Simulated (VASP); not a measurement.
# Ga16P16H (a cell with a defect) in VASP: relaxation of the atoms with PBE

Aim: the relaxation of the atoms of Ga16P16H (a cell with a defect) with PBE.

All numbers are computed with VASP 6.6.1; they aren't measurements. Logs are shortened: lines on timing, memory, paths and dates and some standing lists are left out, and cuts for length are marked.

**1. The cell of the first run**

The cell holds a defect, 33 atoms: a = 9.442 Å, b = 9.442 Å, c = 9.442 Å, α = 109.47°, β = 109.47°, γ = 109.47°.

**2. Relaxation of the atoms, PBE**

INCAR

```
ALGO = Normal
EDIFF = 1E-7
EDIFFG = -0.03
ENCUT = 450
GGA = PE
GGA_COMPAT = F
IBRION = 2
ISIF = 2
ISMEAR = -1
LASPH = T
LCHARG = F
LREAL = Auto
LWAVE = F
NELECT = 288.0
NELM = 120
NELMIN = 4
NSW = 100
PREC = Accurate
SIGMA = 0.01
```

KPOINTS

```
Automatic mesh
0
Gamma
  1 1 1
  0.25 0.25 0.25
```

POSCAR

```
Ga16P16H
1.0
   -5.4516250000      5.4516250000     -5.4516250000
    5.4516250000      5.4516250000      5.4516250000
    5.4516250000     -5.4516250000     -5.4516250000
Ga P H
16 16 1
Direct
    0.0000000000      0.0000000000      0.0000000000
    0.0000000000      0.2500000000      0.7500000000
    0.0000000000      0.5000000000      0.5000000000
    0.0000000000      0.7500000000      0.2500000000
    0.2500000000      0.0000000000      0.7500000000
    0.2500000000      0.2500000000      0.5000000000
    0.2500000000      0.5000000000      0.2500000000
    0.2500000000      0.7500000000      0.0000000000
    0.5000000000      0.0000000000      0.5000000000
    0.5000000000      0.2500000000      0.2500000000
    0.5000000000      0.5000000000      0.0000000000
    0.5000000000      0.7500000000      0.7500000000
    0.7500000000      0.0000000000      0.2500000000
    0.7500000000      0.2500000000      0.0000000000
    0.7500000000      0.5000000000      0.7500000000
    0.7500000000      0.7500000000      0.5000000000
    0.0000000000      0.0000000000      0.7500000000
    0.0000000000      0.2500000000      0.5000000000
    0.0000000000      0.5000000000      0.2500000000
    0.0000000000      0.7500000000      0.0000000000
    0.2500000000      0.0000000000      0.5000000000
    0.2500000000      0.2500000000      0.2500000000
    0.2500000000      0.5000000000      0.0000000000
    0.2500000000      0.7500000000      0.7500000000
    0.5000000000      0.0000000000      0.2500000000
    0.5000000000      0.2500000000      0.0000000000
    0.5000000000      0.5000000000      0.7500000000
    0.5000000000      0.7500000000      0.5000000000
    0.7500000000      0.0000000000      0.0000000000
    0.7500000000      0.2500000000      0.7500000000
    0.7500000000      0.5000000000      0.5000000000
    0.7500000000      0.7500000000      0.2500000000
    0.6514430000      0.9014430000      0.6514430000
```

Potentials or basis: VASP PAW PBE potentials, release 64 (Ga_d, P, H).

Started as:

```
cat potpaw_PBE.64/Ga_d/POTCAR potpaw_PBE.64/P/POTCAR potpaw_PBE.64/H/POTCAR > POTCAR
mpirun -np 1 vasp_std > vasp.out
```

OUTCAR:

```text
EDIFF = 1E-7
   EDIFFG = -0.03
   ENCUT = 450
   GGA = PE
   IBRION = 2
   ISIF = 2
   ISMEAR = -1
   LASPH = T
   LREAL = Auto
   NELECT = 288.0
   NELM = 120
   NELMIN = 4
   NSW = 100
   PREC = Accurate

 ion  position               nearest neighbor table
   1  0.000  0.000  0.000-  17 2.36  20 2.36  22 2.36  29 2.36
   2  0.000  0.250  0.750-  17 2.36  18 2.36  23 2.36  30 2.36
   3  0.000  0.500  0.500-  18 2.36  19 2.36  24 2.36  31 2.36
   4  0.000  0.750  0.250-  19 2.36  20 2.36  21 2.36  32 2.36
   5  0.250  0.000  0.750-  17 2.36  21 2.36  24 2.36  26 2.36
   6  0.250  0.250  0.500-  18 2.36  21 2.36  22 2.36  27 2.36
[... 19 lines left out ...]
  26  0.500  0.250  0.000-   5 2.36  10 2.36  11 2.36  14 2.36
  27  0.500  0.500  0.750-   6 2.36  11 2.36  12 2.36  15 2.36
  28  0.500  0.750  0.500-  33 1.43   9 2.36  12 2.36  16 2.36   7 2.36
  29  0.750  0.000  0.000-   1 2.36  12 2.36  13 2.36  14 2.36
  30  0.750  0.250  0.750-   2 2.36   9 2.36  14 2.36  15 2.36
  31  0.750  0.500  0.500-   3 2.36  10 2.36  15 2.36  16 2.36
  32  0.750  0.750  0.250-   4 2.36  11 2.36  13 2.36  16 2.36
  33  0.651  0.901  0.651-  28 1.43

  LATTYP: Found a body centered cubic cell.
 ALAT       =    10.9032500000

  Lattice vectors:

 A1 = (  -5.4516250000,   5.4516250000,  -5.4516250000)
 A2 = (   5.4516250000,   5.4516250000,   5.4516250000)
 A3 = (   5.4516250000,  -5.4516250000,  -5.4516250000)

Analysis of symmetry for initial positions (statically):
=====================================================================
 Subroutine PRICEL returns:
 Original cell was already a primitive cell.

 Routine SETGRP: Setting up the symmetry group for a
 body centered cubic supercell.

 Subroutine GETGRP returns: Found  6 space group operations
 (whereof  2 operations were pure point group operations)
 out of a pool of 48 trial point group operations.

The static configuration has the point symmetry C_1h.
 The point group associated with its full space group is C_3v.

Analysis of symmetry for dynamics (positions and initial velocities):
=====================================================================
 Subroutine PRICEL returns:
 Original cell was already a primitive cell.

 Routine SETGRP: Setting up the symmetry group for a
 body centered cubic supercell.

 Subroutine GETGRP returns: Found  6 space group operations
 (whereof  2 operations were pure point group operations)
 out of a pool of 48 trial point group operations.

[... 159 lines left out ...]
     AMIX_MAG =   1.60;   BMIX_MAG =  1.00
  volume/ion in A,a.u.               =      19.64       132.53
  Fermi-wavevector in a.u.,A,eV,Ry     =   1.249280  2.360796 21.234610  1.560700
  Thomas-Fermi vector in A             =   2.383328
   LORBIT       =      0    0 simple, 1 ext, 2 COOP (PROOUT), +10 PAW based schemes
   GGA     = PE    functional components
   LHFCALC =     F    Hartree Fock is set to
   AEXX    =    0.0000 exact exchange contribution
   IVDW    =     0    specifies the selected vdW correction
   LEPSILON=     F    determine dielectric tensor
   LRPA    =     F    only Hartree local field effects (RPA)
 conjugate gradient relaxation of ions
 non-spin polarized calculation
  energy-cutoff  :      450.00
  volume of cell :      648.09
 maximum number of plane-waves:     14060
 NGX is ok and might be reduce to    70
   NGX = 33   NGY = 33   NGZ = 33

--------------------------------------- Ionic step        1  -------------------------------------------

 number of electron     287.9999724 magnetization

 Free energy of the ion-electron system (eV)
  ---------------------------------------------------
  ext. energy  EPLUGINS =         0.00000000
  ---------------------------------------------------
  free energy    TOTEN  =      -150.43195344 eV

  energy without entropy =     -150.43195344  energy(sigma->0) =     -150.43195344

------------------------ aborting loop because EDIFF is reached ----------------------------------------

  FORCE on cell =-STRESS in cart. coord.  units (eV):
  Direction    XX          YY          ZZ          XY          YZ          ZX
  --------------------------------------------------------------------------------------
  -------------------------------------------------------------------------------------
  Total        4.1189223      4.1189223      4.1189223     -0.2784578      0.2784578      0.2784578
  in kB       10.1825433     10.1825433     10.1825433     -0.6883862      0.6883862      0.6883862
  external PRESSURE =      10.1825433 kB  Pullay stress =       0.0000000 kB
[... 182 lines left out ...]
  FREE ENERGIE OF THE ION-ELECTRON SYSTEM (eV)
  ---------------------------------------------------
  free  energy   TOTEN  =      -150.7822270917 eV

  energy  without entropy=     -150.7822270917  energy(sigma->0) =     -150.78222709

[... ionic steps 4 to 22 ...]

--------------------------------------- Ionic step       23  -------------------------------------------

 number of electron     287.9999981 magnetization

------------------------ aborting loop because EDIFF is reached ----------------------------------------
[... 129 lines left out ...]
--------------------------------------- Ionic step       25  -------------------------------------------

 number of electron     287.9999985 magnetization

 Free energy of the ion-electron system (eV)
  ---------------------------------------------------
  ext. energy  EPLUGINS =         0.00000000
  ---------------------------------------------------
  free energy    TOTEN  =      -150.96699205 eV

  energy without entropy =     -150.96699205  energy(sigma->0) =     -150.96699205

 E-fermi :   4.3543     XC(G=0):  -9.8005

 val. band max:        4.0642089129   @ k =   0.2500   0.2500   0.2500
 cond. band min:       5.8410202688   @ k =   0.2500   0.2500   0.2500
 fundamental gap:      1.7768113558
 Fermi energy:         4.3543267441

 k-point     1 :       0.2500    0.2500    0.2500
  band No.  band energies     occupation
      1     -10.4538      2.00000
      2     -10.3803      2.00000
      3     -10.3803      2.00000
      4     -10.2915      2.00000
      5     -10.2915      2.00000
      6      -9.9684      2.00000
[... 148 lines left out ...]
    155       7.1063      0.00000
    156       7.1729      0.00000
 [bands above 156 left out]

------------------------ aborting loop because EDIFF is reached ----------------------------------------

  FORCE on cell =-STRESS in cart. coord.  units (eV):
  Direction    XX          YY          ZZ          XY          YZ          ZX
  --------------------------------------------------------------------------------------
  -------------------------------------------------------------------------------------
  Total        6.1947850      6.1947850      6.1947850     -1.0720892      1.0720892      1.0720892
  in kB       15.3143620     15.3143620     15.3143620     -2.6503522      2.6503522      2.6503522
  external PRESSURE =      15.3143620 kB  Pullay stress =       0.0000000 kB
[... 48 lines left out ...]
  FREE ENERGIE OF THE ION-ELECTRON SYSTEM (eV)
  ---------------------------------------------------
  free  energy   TOTEN  =      -150.9669920494 eV

  energy  without entropy=     -150.9669920494  energy(sigma->0) =     -150.96699205

 reached required accuracy - stopping structural energy minimisation
```

OSZICAR:

```text
N       E                     dE             d eps       ncg     rms          rms(c)
DAV:   1     0.335566130268E+04    0.33557E+04   -0.10731E+05   384   0.229E+03
DAV:   2     0.694342823876E+03   -0.26613E+04   -0.25504E+04   344   0.680E+02
DAV:   3    -0.670165676606E+02   -0.76136E+03   -0.71346E+03   424   0.230E+02
[... 277 lines left out ...]
DAV:   3    -0.150966997101E+03    0.11072E-05   -0.20547E-04   440   0.642E-02    0.274E-02
DAV:   4    -0.150966991427E+03    0.56744E-05   -0.34315E-05   456   0.777E-02    0.120E-02
DAV:   5    -0.150966991471E+03   -0.44747E-07   -0.12640E-05   464   0.356E-02    0.405E-03
DAV:   6    -0.150966992051E+03   -0.57950E-06   -0.47065E-06   464   0.752E-03    0.380E-03
DAV:   7    -0.150966992049E+03    0.14115E-08   -0.50422E-07   352   0.453E-03
  25 F= -.15096699E+03 E0= -.15096699E+03  d E =-.214110E-03
```

CONTCAR:

```text
Ga16P16H
   1.00000000000000
    -5.4516249999999999    5.4516249999999999   -5.4516249999999999
     5.4516249999999999    5.4516249999999999    5.4516249999999999
     5.4516249999999999   -5.4516249999999999   -5.4516249999999999
  Ga              P               H
    16    16     1
Direct
     0.9955217995735164    0.9961975708003905    0.9955217995735164
     0.9955217995735163    0.2455217995735161    0.7461975708003905
     0.9989417297268216    0.4972020802388673    0.5010730717413464
     0.9989417297268216    0.7510730717413464    0.2472020802388673
     0.2524852466173053    0.0003213845279935    0.7503213845279936
     0.2472020802388673    0.2489417297268214    0.5010730717413464
[... 25 lines left out ...]
     0.7489661083966015    0.7483065722319755    0.2461939433988562
     0.6871952274951896    0.9371952274951896    0.6871952274951896

  0.00000000E+00  0.00000000E+00  0.00000000E+00
  0.00000000E+00  0.00000000E+00  0.00000000E+00
  0.00000000E+00  0.00000000E+00  0.00000000E+00
  0.00000000E+00  0.00000000E+00  0.00000000E+00
  0.00000000E+00  0.00000000E+00  0.00000000E+00
  0.00000000E+00  0.00000000E+00  0.00000000E+00
[... 25 lines left out ...]
  0.00000000E+00  0.00000000E+00  0.00000000E+00
  0.00000000E+00  0.00000000E+00  0.00000000E+00
```

Run time: 2.9 h. Hardware: 1 thread of Intel Xeon 8259CL, shared host; peak memory 0.82 GiB.

Results:

| Property | Result |
| --- | --- |
| Free energy | -150.9670 eV |
| Energy gained by relaxing | 16.2 meV/atom |
| Ionic steps | 25 |
| Largest force after relaxing | 0.016 eV/Å |

Forces in eV/Å, atoms in the order of the input:
```
Ga   0.004  0.004  0.003
Ga   0.004 -0.003 -0.004
Ga   0.001 -0.001 -0.006
Ga   0.001  0.006  0.001
Ga  -0.007  0.003 -0.003
Ga   0.006 -0.001 -0.001
Ga  -0.004 -0.004  0.004
Ga   0.006  0.001  0.001
Ga   0.008  0.008  0.012
Ga  -0.001  0.006 -0.001
Ga  -0.001  0.001 -0.006
Ga   0.008 -0.012 -0.008
Ga   0.003 -0.007 -0.003
Ga  -0.003  0.004 -0.004
Ga   0.003  0.003  0.007
Ga  -0.012  0.008 -0.008
P   -0.003 -0.002  0.002
P   -0.004  0.006  0.004
P   -0.002  0.006 -0.006
P   -0.004 -0.004 -0.006
P   -0.002 -0.007  0.004
P    0.006  0.006  0.002
P    0.006 -0.002 -0.006
P   -0.002 -0.004  0.007
P   -0.007 -0.002  0.004
P    0.006 -0.004  0.004
P   -0.007 -0.004  0.002
P    0.000  0.000  0.000
P   -0.002 -0.003  0.002
P   -0.002 -0.002  0.003
P   -0.004 -0.007  0.002
P   -0.004 -0.002  0.007
H    0.005  0.005 -0.005
```

Step by step:
| step | energy change (eV) | largest force (eV/Å) | pressure (GPa) |
| --- | --- | --- | --- |
| 1 | 0.0000 | 1.8845 | 1.02 |
| 2 | -0.2914 | 0.8983 | 1.11 |
| 3 | -0.3503 | 0.5483 | 1.21 |
| 4 | -0.4305 | 0.4756 | 1.18 |
| 5 | -0.4509 | 0.8078 | 1.17 |
| 6 | -0.4757 | 0.7041 | 1.34 |
| 7 | -0.4778 | 0.4587 | 1.30 |
| 8 | -0.4944 | 0.2109 | 1.30 |
| 9 | -0.4963 | 0.1977 | 1.30 |
| 10 | -0.5099 | 0.1868 | 1.34 |
| 11 | -0.5180 | 0.1846 | 1.42 |
| 12 | -0.5215 | 0.3054 | 1.50 |
| 13 | -0.5218 | 0.2314 | 1.48 |
| 14 | -0.5266 | 0.1064 | 1.47 |
| 15 | -0.5268 | 0.1590 | 1.47 |
| 16 | -0.5313 | 0.0699 | 1.50 |
| 17 | -0.5321 | 0.0512 | 1.51 |
| 18 | -0.5322 | 0.0557 | 1.52 |
| 19 | -0.5335 | 0.0319 | 1.53 |
| 20 | -0.5337 | 0.0407 | 1.53 |
| 21 | -0.5345 | 0.0439 | 1.54 |
| 22 | -0.5345 | 0.0563 | 1.54 |
| 23 | -0.5348 | 0.0723 | 1.52 |
| 24 | -0.5348 | 0.0407 | 1.53 |
| 25 | -0.5350 | 0.0164 | 1.53 |

Final structure:
```
Ga P H
1.0
    -5.45162    5.45162   -5.45162
     5.45162    5.45162    5.45162
     5.45162   -5.45162   -5.45162
Ga P H
16 16 1
Direct
  0.99552 0.99620 0.99552
  0.99552 0.24552 0.74620
  0.99894 0.49720 0.50107
  0.99894 0.75107 0.24720
  0.25249 0.00032 0.75032
  0.24720 0.24894 0.50107
  0.20911 0.45911 0.20911
  0.24720 0.75107 0.99894
  0.49553 0.00954 0.49553
  0.50107 0.24894 0.24720
  0.50107 0.49720 0.99894
  0.49553 0.74553 0.75954
  0.75032 0.00032 0.25249
  0.74620 0.24552 0.99552
  0.75032 0.50249 0.75032
  0.75954 0.74553 0.49553
  0.00359 0.99882 0.74882
  0.99882 0.24882 0.50040
  0.99596 0.50039 0.25039
  0.99882 0.75040 0.99882
  0.24619 0.99897 0.49831
  0.25039 0.24596 0.25039
  0.25039 0.50039 0.99596
  0.24619 0.74831 0.74897
  0.49831 0.99897 0.24619
  0.50040 0.24882 0.99882
  0.49831 0.49619 0.74897
  0.53680 0.78680 0.53680
  0.74882 0.99882 0.00359
  0.74882 0.25359 0.74882
  0.74897 0.49619 0.49831
  0.74897 0.74831 0.24619
  0.68720 0.93720 0.68720
```

Levels at points of the mesh, in eV from the Fermi level:
```
           k point  band 141  band 142  band 143  band 144  band 145  band 146  band 147  band 148
(0.25, 0.25, 0.25)     -0.34     -0.32     -0.29     -0.29      1.49      2.34      2.46      2.50
```

Caveat: the k points lie up to 0.81 Å⁻¹ apart, too coarse for converged energies, forces and pressures; the cell carries a net charge on a neutralising background, which shifts energy and pressure; the cell is charged against a uniform background, so pressure and absolute levels hang on convention.
